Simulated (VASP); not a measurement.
## SrIr2: molecular dynamics

How do the atoms of SrIr2 move at these temperatures? The start is a cell from a database of measured crystal structures.

Program: VASP 6.6.1. Level of theory: PBEsol; plane waves and PAW (Ir, Sr_sv). Results are calculated unless marked as measured.

Report form: the programs' logs are mostly left out.

The database entry behind the starting cell differs from later determinations by our own check (an axis about 1.2 % short against later determinations), so it need not match the best structure at ambient conditions.

## (1) The structure

Symmetry: Fd-3m, No. 227, cubic system. Conventional cell: a = 7.700 Å, b = 7.700 Å, c = 7.700 Å, α = 90.00°, β = 90.00°, γ = 90.00°. Nearest to Ir lie 6 Ir at 2.72 Å and 6 Sr at 3.19 Å. Nearest to Sr lie 12 Ir at 3.19 Å and 4 Sr at 3.33 Å. Farther neighbours are not listed.

## (2) Relax the host

The later steps need the crystal at this functional's own lattice; a raised cutoff keeps the stress reliable while the cell changes.

Contents of INCAR:

```
SYSTEM = SrIr2
PREC = Accurate
ENCUT = 350
EDIFF = 1E-06
NELM = 120
ISMEAR = 0
SIGMA = 0.1
LREAL = .FALSE.
ALGO = Normal
GGA = PS
NBANDS = 34
LORBIT = 11
LWAVE = .FALSE.
LCHARG = .FALSE.
KPAR = 4
IBRION = 2
NSW = 40
ISIF = 3
EDIFFG = -0.02
POTIM = 0.4
```

Contents of POSCAR:

```
SrIr2
1.0
    0.0000000000      3.8500000000      3.8500000000
    3.8500000000      0.0000000000      3.8500000000
    3.8500000000      3.8500000000      0.0000000000
Ir Sr
4 2
Direct
    0.1250000000      0.6250000000      0.1250000000
    0.1250000000      0.1250000000      0.6250000000
    0.6250000000      0.1250000000      0.1250000000
    0.1250000000      0.1250000000      0.1250000000
    0.7500000000      0.7500000000      0.7500000000
    0.5000000000      0.5000000000      0.5000000000
```

Contents of KPOINTS:

```
Automatic mesh
0
Gamma
4 4 4
0 0 0
```

PAW data sets: Ir and Sr_sv (PBE family, release 64).

Command:

```
mpirun -np 4 vasp_std
```

Elapsed: 59 s, on 4 MPI ranks of AMD EPYC 7R43, shared host; peak memory 0.77 GiB.

The k-mesh is coarse for a metal. The PAW data sets were made with PBE, which is usual practice but a small mismatch for other functionals. The run keeps the 48 symmetry operations of its start, so it cannot find a distortion of lower symmetry.

Step by step:

| step | energy less that of the first step (eV) | largest force (eV/Å) | pressure (GPa) | volume (Å³) |
| --- | --- | --- | --- | --- |
| 1 | 0.0000 | 0.0000 | -3.34 | 114.13 |
| 2 | 0.0149 | 0.0000 | 4.62 | 108.98 |
| 3 | -0.0247 | 0.0000 | -0.01 | 111.81 |

| conventional cell, symmetrised | before | after | change |
| --- | --- | --- | --- |
| a (Å) | 7.700 | 7.647 | -0.7 % |
| b (Å) | 7.700 | 7.647 | -0.7 % |
| c (Å) | 7.700 | 7.647 | -0.7 % |
| volume (Å³/atom) | 19.02 | 18.64 | -2.0 % |

The relaxed structure:

```xyz
6
Lattice="0.0000 3.8237 3.8237 3.8237 0.0000 3.8237 3.8237 3.8237 0.0000" Properties=species:S:1:pos:R:3 pbc="T T T"
Ir    2.8678    0.9559    2.8678
Ir    2.8678    2.8678    0.9559
Ir    0.9559    2.8678    2.8678
Ir    0.9559    0.9559    0.9559
Sr    5.7356    5.7356    5.7356
Sr    3.8237    3.8237    3.8237
```

Numbers from this step:

```
electronic cycles                               : 40
electrons                                       : 56
free energy (TOTEN)                             : -44.29 eV
energy at zero smearing                         : -44.27 eV
Fermi energy                                    : 5.967 eV
labelled metallic, from the levels on this mesh : yes
```

The run ended after 3 ionic steps, 0.025 eV below its first step, once forces and stress met EDIFFG = -0.02.

## (3) Molecular dynamics

System of this step: SrIr2. It takes space group Fd-3m (No. 227, cubic). The conventional cell has a = 7.647 Å, b = 7.647 Å, c = 7.647 Å, α = 90.00°, β = 90.00°, γ = 90.00°. Nearest to Ir lie 6 Ir at 2.70 Å and 6 Sr at 3.17 Å. Nearest to Sr lie 12 Ir at 3.17 Å and 4 Sr at 3.31 Å. Farther neighbours are not listed.

Few k-points, a looser threshold and, at fixed cell, a modest cutoff make many steps affordable, at some cost in the accuracy of forces and more in that of pressure. The electronic smearing is set to the highest ionic temperature of the stage, and to no less than 300 K.

Contents of INCAR:

```
SYSTEM = SrIr2
PREC = Normal
ENCUT = 220
EDIFF = 1E-04
NELM = 120
ISMEAR = -1
SIGMA = 0.0259
LREAL = Auto
ALGO = VeryFast
GGA = PS
NBANDS = 138
LWAVE = .FALSE.
LCHARG = .FALSE.
NCORE = 4
IBRION = 0
NSW = 120
POTIM = 2
TEBEG = 300
TEEND = 300
ISYM = 0
ISIF = 2
NELMIN = 4
MAXMIX = 40
NBLOCK = 1
RANDOM_SEED = 119161 0 0
NWRITE = 1
MDALGO = 1
ANDERSEN_PROB = 0.1
```

Contents of POSCAR:

```
SrIr2
1.0
    7.6474700722      0.0000000000      0.0000000000
    0.0000000000      7.6474700722      0.0000000000
    0.0000000000      0.0000000000      7.6474700722
Ir Sr
16 8
Direct
    0.3750000000      0.1250000000      0.3750000000
    0.8750000000      0.6250000000      0.3750000000
    0.8750000000      0.1250000000      0.8750000000
    0.3750000000      0.6250000000      0.8750000000
    0.3750000000      0.3750000000      0.1250000000
    0.8750000000      0.8750000000      0.1250000000
    0.8750000000      0.3750000000      0.6250000000
    0.3750000000      0.8750000000      0.6250000000
    0.1250000000      0.3750000000      0.3750000000
    0.6250000000      0.8750000000      0.3750000000
    0.6250000000      0.3750000000      0.8750000000
    0.1250000000      0.8750000000      0.8750000000
    0.1250000000      0.1250000000      0.1250000000
    0.6250000000      0.6250000000      0.1250000000
    0.6250000000      0.1250000000      0.6250000000
    0.1250000000      0.6250000000      0.6250000000
    0.7500000000      0.7500000000      0.7500000000
    0.2500000000      0.2500000000      0.7500000000
    0.2500000000      0.7500000000      0.2500000000
    0.7500000000      0.2500000000      0.2500000000
    0.5000000000      0.5000000000      0.5000000000
    0.0000000000      0.0000000000      0.5000000000
    0.0000000000      0.5000000000      0.0000000000
    0.5000000000      0.0000000000      0.0000000000
```

Contents of KPOINTS:

```
Automatic mesh
0
Monkhorst-Pack
2 2 2
0 0 0
```

Command:

```
mpirun -np 4 vasp_std
```

Elapsed: 12 min, on 4 MPI ranks; peak memory 0.47 GiB; 49 min of CPU time.

Rows from the run:

| time (fs) | T (K) | potential (meV/atom) |
| --- | --- | --- |
| 2.0 | 300 | 0.0 |
| 18.0 | 245 | 4.3 |
| 34.0 | 228 | 12.0 |
| 50.0 | 295 | 16.7 |
| 66.0 | 217 | 20.3 |
| 82.0 | 211 | 21.2 |
| 98.0 | 216 | 25.1 |
| 114.0 | 217 | 29.0 |
| 128.0 | 257 | 29.6 |
| 144.0 | 246 | 31.8 |
| 160.0 | 330 | 36.3 |
| 176.0 | 293 | 37.2 |
| 192.0 | 304 | 38.7 |
| 208.0 | 291 | 42.3 |
| 224.0 | 319 | 40.7 |
| 240.0 | 289 | 41.5 |

Mean square displacement at the end: Ir 0.012 Å², Sr 0.015 Å².

Positions (Å) and forces (eV/Å) at 240.0 fs:

```xyz
24
Lattice="7.647 0.000 0.000 0.000 7.647 0.000 0.000 0.000 7.647" Properties=species:S:1:pos:R:3:forces:R:3 pbc="T T T"
Ir    2.991    1.008    2.867   -0.487   -0.366    0.165
Ir    6.750    4.771    2.886   -1.075   -0.168   -0.465
Ir    6.681    0.914    6.717   -0.424    0.767   -0.311
Ir    2.746    4.816    6.615    1.215   -0.984    1.008
Ir    2.793    2.862    0.944    1.097    0.656   -0.121
Ir    6.633    6.760    0.773    0.200   -0.378    1.312
Ir    6.686    2.919    4.780    0.291   -0.629   -0.127
Ir    2.914    6.748    4.769   -0.008    0.243   -0.085
Ir    0.959    2.785    2.902   -0.261    0.238    0.330
Ir    4.870    6.738    2.740   -0.304   -0.116    0.337
Ir    4.675    2.877    6.769    0.975   -0.524   -0.401
Ir    1.021    6.641    6.631   -0.901    0.786    0.315
Ir    0.971    1.004    1.069   -0.612   -0.671   -0.798
Ir    4.798    4.717    1.030    0.012    0.423   -0.252
Ir    4.810    0.934    4.790    0.078    0.260    0.334
Ir    0.957    4.737    4.752   -0.062   -0.031    0.679
Sr    5.723    5.563    5.739   -0.092    1.041    0.138
Sr    1.967    1.857    5.813   -0.598    0.173   -0.611
Sr    1.755    5.692    1.941    1.089    0.561   -0.194
Sr    5.733    1.949    1.918    0.114    0.041    0.129
Sr    3.806    3.961    3.947    0.060   -0.851   -1.084
Sr    7.604    7.606    3.930    0.267    0.252   -0.548
Sr    0.035    3.854    0.003   -0.493   -0.424   -0.037
Sr    3.798    7.643    7.622   -0.082   -0.288    0.288
```

This step gave:

```yaml
electronic_cycles: 584
electrons: 224
mean_temperature_over_the_second_half: 285.8 K
mean_potential_energy_over_the_second_half: -7.338 eV/atom
```

Second half of the stage. The pair distribution g(r) by r; read off at these points:

| r (Å) | Ir-Ir | Ir-Sr | Sr-Sr |
| --- | --- | --- | --- |
| 0.04 | 0 | 0 | 0 |
| 0.21 | 0 | 0 | 0 |
| 0.39 | 0 | 0 | 0 |
| 0.56 | 0 | 0 | 0 |
| 0.64 | 0 | 0 | 0 |
| 0.81 | 0 | 0 | 0 |
| 0.99 | 0 | 0 | 0 |
| 1.16 | 0 | 0 | 0 |
| 1.33 | 0 | 0 | 0 |
| 1.50 | 0 | 0 | 0 |
| 1.67 | 0 | 0 | 0 |
| 1.84 | 0 | 0 | 0 |
| 1.93 | 0 | 0 | 0 |
| 2.10 | 0 | 0 | 0 |
| 2.27 | 0 | 0 | 0 |
| 2.44 | 0.018 | 0 | 0 |
| 2.61 | 5.47 | 0 | 0 |
| 2.70 | 7.16 | 0 | 0 |
| 2.79 | 5.42 | 0 | 0 |
| 2.96 | 0.383 | 0.556 | 0 |
| 3.04 | 0 | 5.65 | 0.234 |
| 3.21 | 0 | 11.0 | 3.6 |
| 3.39 | 0 | 1.15 | 4.45 |
| 3.56 | 0 | 0 | 0.205 |
| 3.73 | 0 | 0 | 0 |
| 3.90 | 0 | 0 | 0 |
| 4.07 | 0 | 0 | 0 |
| 4.16 | 0 | 0 | 0 |
| 4.33 | 0 | 0 | 0 |
| 4.50 | 0.999 | 0 | 0 |
| 4.67 | 4.77 | 0.178 | 0 |
| 4.84 | 1.06 | 2.66 | 0 |
| 5.01 | 0 | 4.86 | 0 |
| 5.19 | 0.129 | 0.804 | 0.306 |
| 5.36 | 3.54 | 0 | 6.19 |
| 5.44 | 3.87 | 0 | 5.67 |
| 5.61 | 0.25 | 0 | 0.576 |
| 5.79 | 0.019 | 0 | 0 |
| 5.96 | 1.59 | 0.034 | 0 |

From every step, with the plain mean of all displacements taken off; figures from the saved frames alone differ a little. Mean square displacement against time:

| time (fs) | Ir (Å²) | Sr (Å²) |
| --- | --- | --- |
| 10 | 3.0e-4 | 8.0e-4 |
| 20 | 0.0011 | 0.0023 |
| 30 | 0.0019 | 0.0041 |
| 40 | 0.003 | 0.0057 |
| 50 | 0.0037 | 0.0061 |
| 60 | 0.0045 | 0.0075 |
| 70 | 0.0055 | 0.008 |
| 80 | 0.0063 | 0.0082 |
| 90 | 0.0073 | 0.009 |
| 100 | 0.008 | 0.0107 |
| 110 | 0.0085 | 0.0118 |
| 120 | 0.0088 | 0.0113 |
| 130 | 0.0094 | 0.0112 |
| 140 | 0.01 | 0.0118 |
| 150 | 0.0108 | 0.0121 |
| 160 | 0.0122 | 0.0129 |
| 170 | 0.0123 | 0.0126 |
| 180 | 0.0121 | 0.012 |
| 190 | 0.0126 | 0.0133 |
| 200 | 0.0137 | 0.0145 |
| 210 | 0.0136 | 0.0157 |
| 220 | 0.013 | 0.0155 |
| 230 | 0.0124 | 0.0148 |

## (4) Results

* stage 1 (andersen, 300 to 300 K): mean temperature over the second half 286 K

**Reading.** Over the second half of the last stage the temperature averages 286 K, against a target of 300 K at its end. The stage lasts 238 fs, and over its second half the mean square displacements average 0.012 Å² for Ir and 0.013 Å² for Sr. In the last stage some displacements still grow at the end, so the places and amplitudes are not settled. The run is short and the cell small, so averages carry sampling noise and a crystal can overheat past its melting point. Pair distances beyond half the cell's width count periodic images.

[Lines on the potential files, build, host, timing and source positions are cut from VASP's logs without a mark.]

[Logs are printed without paths, hosts, clocks, repeated set-up lines and the standing remarks that a program may print on its own settings, such as how far it seeks lower states.]

[Hosts, paths, dates, database ids (printed as entryN), source tags and the programs' standing remarks are cut or masked in the printed files.]

[Runs that stopped without an error message from VASP are left out.]
